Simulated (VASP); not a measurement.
# KCuCl3 (Pm-3m) in VASP: notebook

Aim: see how the results for KCuCl3 move with the level of theory and the settings. Levels: LDA, PBEsol, r2SCAN. Tasks: single point.

Everything below comes from runs of VASP 6.6.1. Logs are shortened: lines on timing, memory, paths and dates and some standing lists are left out, and cuts for length are marked.

## (1) Starting point

It takes space group Pm-3m (No. 221, cubic). Conventional cell: a = 4.668 Å, b = 4.668 Å, c = 4.668 Å, α = 90.00°, β = 90.00°, γ = 90.00°. K (site symmetry m-3m) has 12 Cl at 3.30 Å as nearest neighbours. Around Cu (site symmetry m-3m) lie 6 Cl at 2.33 Å. Cl (site symmetry 4/mmm) has 2 Cu at 2.33 Å as nearest neighbours.

The cell comes from a database or a generator and needn't be the stable form of this composition.

## (2) Single point, LDA

INCAR

```
ALGO = Normal
EDIFF = 1E-7
ENCUT = 520
GGA = CA
ISIF = 2
ISMEAR = -1
LASPH = True
LCHARG = False
LREAL = False
LWAVE = False
NBANDS = 28
NELM = 100
PREC = Accurate
SIGMA = 0.1
```

KPOINTS

```
k-points
0
Gamma
  5 5 5
```

POSCAR

```
KCuCl3
1.0
    4.6678474517      0.0000000000      0.0000000000
    0.0000000000      4.6678474517      0.0000000000
    0.0000000000      0.0000000000      4.6678474517
K Cu Cl
1 1 3
Direct
    0.0000000000      0.0000000000      0.0000000000
    0.5000000000      0.5000000000      0.5000000000
    0.0000000000      0.5000000000      0.5000000000
    0.5000000000      0.0000000000      0.5000000000
    0.5000000000      0.5000000000      0.0000000000
```

Potentials or basis: VASP PAW LDA potentials, release 64 (K_sv, Cu, Cl).

Run with:

```bash
$ cat potpaw_LDA.64/K_sv/POTCAR potpaw_LDA.64/Cu/POTCAR potpaw_LDA.64/Cl/POTCAR > POTCAR
$ mpirun -np 1 vasp_std > vasp.out
```

OUTCAR:

```text
EDIFF = 1E-7
   ENCUT = 520
   GGA = CA
   ISIF = 2
   ISMEAR = -1
   LASPH = True
   LREAL = False
   NELM = 100
   PREC = Accurate

 ion  position               nearest neighbor table
   1  0.000  0.000  0.000-
   2  0.500  0.500  0.500-   3 2.33   4 2.33   5 2.33   5 2.33   4 2.33   3 2.33
   3  0.000  0.500  0.500-   2 2.33   2 2.33
   4  0.500  0.000  0.500-   2 2.33   2 2.33
   5  0.500  0.500  0.000-   2 2.33   2 2.33

  LATTYP: Found a simple cubic cell.
 ALAT       =     4.6678474517

  Lattice vectors:

 A1 = (   4.6678474517,   0.0000000000,   0.0000000000)
 A2 = (   0.0000000000,   4.6678474517,   0.0000000000)
 A3 = (   0.0000000000,   0.0000000000,   4.6678474517)

Analysis of symmetry for initial positions (statically):
=====================================================================
 Subroutine PRICEL returns:
 Original cell was already a primitive cell.

 Routine SETGRP: Setting up the symmetry group for a
 simple cubic supercell.

 Subroutine GETGRP returns: Found 48 space group operations
 (whereof 48 operations were pure point group operations)
 out of a pool of 48 trial point group operations.

The static configuration has the point symmetry O_h .

Analysis of symmetry for dynamics (positions and initial velocities):
=====================================================================
 Subroutine PRICEL returns:
 Original cell was already a primitive cell.

 Routine SETGRP: Setting up the symmetry group for a
 simple cubic supercell.

 Subroutine GETGRP returns: Found 48 space group operations
 (whereof 48 operations were pure point group operations)
 out of a pool of 48 trial point group operations.

The dynamic configuration has the point symmetry O_h .

 Subroutine INISYM returns: Found 48 space group operations
 (whereof 48 operations are pure point group operations),
 and found     1 'primitive' translations

----------------------------------------------------------------------------------------

                                     Primitive cell

  volume of cell :     101.7068

  direct lattice vectors                    reciprocal lattice vectors
     4.667847452  0.000000000  0.000000000     0.214231508  0.000000000  0.000000000
     0.000000000  4.667847452  0.000000000     0.000000000  0.214231508  0.000000000
     0.000000000  0.000000000  4.667847452     0.000000000  0.000000000  0.214231508

  length of vectors
     4.667847452  4.667847452  4.667847452     0.214231508  0.214231508  0.214231508

  position of ions in fractional coordinates (direct lattice)
     0.000000000  0.000000000  0.000000000
     0.500000000  0.500000000  0.500000000
     0.000000000  0.500000000  0.500000000
     0.500000000  0.000000000  0.500000000
     0.500000000  0.500000000  0.000000000

  ion indices of the primitive-cell ions
   primitive index   ion index
                 1           1
                 2           2
                 3           3
                 4           4
                 5           5

----------------------------------------------------------------------------------------

 KPOINTS: k-points

Automatic generation of k-mesh.
 Grid dimensions read from file:
 generate k-points for:    5    5    5

 Generating k-lattice:

  Cartesian coordinates                     Fractional coordinates (reciprocal lattice)
     0.042846302  0.000000000  0.000000000     0.200000000  0.000000000  0.000000000
     0.000000000  0.042846302  0.000000000     0.000000000  0.200000000  0.000000000
     0.000000000  0.000000000  0.042846302     0.000000000  0.000000000  0.200000000

  Length of vectors
     0.042846302  0.042846302  0.042846302

  Shift w.r.t. Gamma in fractional coordinates (k-lattice)
     0.000000000  0.000000000  0.000000000

 Subroutine IBZKPT returns following result:
 ===========================================

 Found     10 irreducible k-points:

 Following reciprocal coordinates:
            Coordinates               Weight
  0.000000  0.000000  0.000000      1.000000
  0.200000  0.000000  0.000000      6.000000
  0.400000  0.000000  0.000000      6.000000
  0.200000  0.200000  0.000000     12.000000
  0.400000  0.200000  0.000000     24.000000
  0.400000  0.400000  0.000000     12.000000
  0.200000  0.200000  0.200000      8.000000
  0.400000  0.200000  0.200000     24.000000
  0.400000  0.400000  0.200000     24.000000
  0.400000  0.400000  0.400000      8.000000
   k-points           NKPTS =     10   k-points in BZ     NKDIM =     10   number of bands    NBANDS=     28
   number of dos      NEDOS =    301   number of ions     NIONS =      5
   total plane-waves  NPLWV =  46656
   dimension x,y,z NGX =    36 NGY =   36 NGZ =   36
   dimension x,y,z NGXF=    72 NGYF=   72 NGZF=   72
   ions per type =               1   1   3
   NGX,Y,Z   is equivalent  to a cutoff of  12.82, 12.82, 12.82 a.u.
   NGXF,Y,Z  is equivalent  to a cutoff of  25.64, 25.64, 25.64 a.u.
 SYSTEM =  unknown system
   PREC   = accura    normal or accurate (medium, high low for compatibility)
   ISTART =      0    job   : 0-new  1-cont  2-samecut
   ICHARG =      2    charge: 1-file 2-atom 10-const
   ISPIN  =      1    spin polarized calculation?
   LNONCOLLINEAR =      F non collinear calculations
   LSORBIT =      F    spin-orbit coupling
   LASPH  =      T    aspherical Exc in radial PAW
   ENCUT  =  520.0 eV  38.22 Ry    6.18 a.u.   8.68  8.68  8.68*2*pi/ulx,y,z
   NELM   =    100;   NELMIN=  2; NELMDL= -5     # of ELM steps
   EDIFF  = 0.1E-06   stopping-criterion for ELM
   LREAL  =      F    real-space projection
   EDIFFG = 0.1E-05   stopping-criterion for IOM
   NSW    =      0    number of steps for IOM
   IBRION =     -1    ionic relax: 0-MD 1-quasi-New 2-CG
   NFREE  =      0    steps in history (QN), initial steepest desc. (CG)
   ISIF   =      2    stress and relaxation
   ISYM   =      2    0-nonsym 1-usesym 2-fastsym
   POTIM  = 0.5000    time-step for ionic-motion
   TEBEG  =    0.0;   TEEND  =   0.0 temperature during run
   PSTRESS=    0.0 pullay stress
   NELECT =      41.0000    total number of electrons
   NUPDOWN=      -1.0000    fix difference up-down
   EMIN   =  10.00;   EMAX   =-10.00  energy-range for DOS
   EFERMI =   0.00;   METHOD = LEGACY
   ISMEAR =    -1;   SIGMA  =   0.10  broadening in eV -4-tet -1-fermi 0-gaus
   EFERMI_NEDOS =   21; number of points for ismear=-14 and -15
   IALGO  =     38    algorithm
   IMIX   =      4    mixing-type and parameters
     AMIX     =   0.40;   BMIX     =  1.00
     AMIX_MAG =   1.60;   BMIX_MAG =  1.00
  volume/ion in A,a.u.               =      20.34       137.27
  Fermi-wavevector in a.u.,A,eV,Ry     =   1.209352  2.285344 19.898966  1.462533
  Thomas-Fermi vector in A             =   2.344932
   LORBIT       =      0    0 simple, 1 ext, 2 COOP (PROOUT), +10 PAW based schemes
   GGA     = CA    functional components
   LHFCALC =     F    Hartree Fock is set to
   AEXX    =    0.0000 exact exchange contribution
   IVDW    =     0    specifies the selected vdW correction
   LEPSILON=     F    determine dielectric tensor
   LRPA    =     F    only Hartree local field effects (RPA)
 non-spin polarized calculation
  energy-cutoff  :      520.00
  volume of cell :      101.71
 maximum number of plane-waves:      2777
 NGX is ok and might be reduce to    36
   NGX = 17   NGY = 17   NGZ = 17

 number of electron      40.9999996 magnetization

 Free energy of the ion-electron system (eV)
  ---------------------------------------------------
  ext. energy  EPLUGINS =         0.00000000
  ---------------------------------------------------
  free energy    TOTEN  =       -18.45412222 eV

  energy without entropy =      -18.41346166  energy(sigma->0) =      -18.43379194

 E-fermi :   2.0702     XC(G=0):  -9.9461

 val. band max:        1.9951173652   @ k =   0.4000   0.2000   0.2000
 cond. band min:       2.7385572332   @ k =   0.4000   0.4000   0.4000
 fundamental gap:      0.7434398681
 Fermi energy:         2.0701615342

 k-point     1 :       0.0000    0.0000    0.0000
  band No.  band energies     occupation
      1     -25.9066      2.00000
      2     -13.1391      2.00000
      3     -11.7468      2.00000
      4     -11.7468      2.00000
      5      -9.6667      2.00000
      6      -9.6667      2.00000
[... 20 lines left out ...]
     27       9.2207      0.00000
     28       9.2207      0.00000

 k-point     2 :       0.2000    0.0000    0.0000
  band No.  band energies     occupation
      1     -25.9057      2.00000
      2     -13.0491      2.00000
      3     -11.8673      2.00000
      4     -11.7403      2.00000
      5      -9.6613      2.00000
      6      -9.6613      2.00000
[... 20 lines left out ...]
     27       9.7054      0.00000
     28       9.7054      0.00000

 k-point     3 :       0.4000    0.0000    0.0000
  band No.  band energies     occupation
      1     -25.9042      2.00000
      2     -12.8562      2.00000
      3     -12.1015      2.00000
      4     -11.7297      2.00000
      5      -9.6526      2.00000
      6      -9.6526      2.00000
[... 20 lines left out ...]
     27      10.9840      0.00000
     28      10.9840      0.00000

 k-point     4 :       0.2000    0.2000    0.0000
  band No.  band energies     occupation
      1     -25.9048      2.00000
      2     -12.9554      2.00000
      3     -11.9098      2.00000
      4     -11.7987      2.00000
      5      -9.6562      2.00000
      6      -9.6402      2.00000
[... 144 lines left out ...]
     27      10.6440      0.00000
     28      10.9215      0.00000

 k-point     9 :       0.4000    0.4000    0.2000
  band No.  band energies     occupation
      1     -25.9013      2.00000
      2     -12.4141      2.00000
      3     -12.1205      2.00000
      4     -12.0172      2.00000
      5      -9.6752      2.00000
      6      -9.6470      2.00000
[... 20 lines left out ...]
     27      10.6634      0.00000
     28      10.8575      0.00000

 k-point    10 :       0.4000    0.4000    0.4000
  band No.  band energies     occupation
      1     -25.9001      2.00000
      2     -12.2433      2.00000
      3     -12.0770      2.00000
      4     -12.0770      2.00000
      5      -9.7050      2.00000
      6      -9.7050      2.00000
[... 20 lines left out ...]
     27      11.0297      0.00000
     28      11.0297      0.00000

------------------------ aborting loop because EDIFF is reached ----------------------------------------

  FORCE on cell =-STRESS in cart. coord.  units (eV):
  Direction    XX          YY          ZZ          XY          YZ          ZX
  --------------------------------------------------------------------------------------
  -------------------------------------------------------------------------------------
  Total        0.0331319      0.0331319      0.0331319      0.0000000     -0.0000000      0.0000000
  in kB        0.5219243      0.5219243      0.5219243      0.0000000     -0.0000000      0.0000000
  external PRESSURE =       0.5219243 kB  Pullay stress =       0.0000000 kB

 VOLUME and BASIS-vectors are now :
 -----------------------------------------------------------------------------
  energy-cutoff  :      520.00
  volume of cell :      101.71
      direct lattice vectors                 reciprocal lattice vectors
     4.667847452  0.000000000  0.000000000     0.214231508  0.000000000  0.000000000
     0.000000000  4.667847452  0.000000000     0.000000000  0.214231508  0.000000000
     0.000000000  0.000000000  4.667847452     0.000000000  0.000000000  0.214231508

 POSITION                                       TOTAL-FORCE (eV/Angst)
 -----------------------------------------------------------------------------------
      0.00000      0.00000      0.00000         0.000000      0.000000      0.000000
      2.33392      2.33392      2.33392         0.000000      0.000000      0.000000
      0.00000      2.33392      2.33392         0.000000      0.000000      0.000000
      2.33392      0.00000      2.33392         0.000000      0.000000      0.000000
      2.33392      2.33392      0.00000         0.000000      0.000000      0.000000
 -----------------------------------------------------------------------------------
    total drift:                                0.000000      0.000000      0.000000

  FREE ENERGIE OF THE ION-ELECTRON SYSTEM (eV)
  ---------------------------------------------------
  free  energy   TOTEN  =       -18.4541222235 eV

  energy  without entropy=      -18.4134616555  energy(sigma->0) =      -18.43379194
```

Run time: 41 s. Hardware: 1 thread of Intel Xeon Platinum 8375C at 2.90GHz (Ice Lake), shared host; peak memory 0.18 GiB.

Results:

```yaml
Free_energy: -18.4541 eV
Pressure: 0.1 GPa
Band_gap_on_the_k_mesh: none (metal or under the smearing width)
```

Caveat: an odd number of electrons without spin polarisation forces a metal; a magnetic or distorted state may lie lower; the run has no spin polarisation; semilocal functionals often make such compounds metallic where correlation or magnetic order opens a gap, which also shifts bond lengths.

(Part 1 of 2 ends here.)
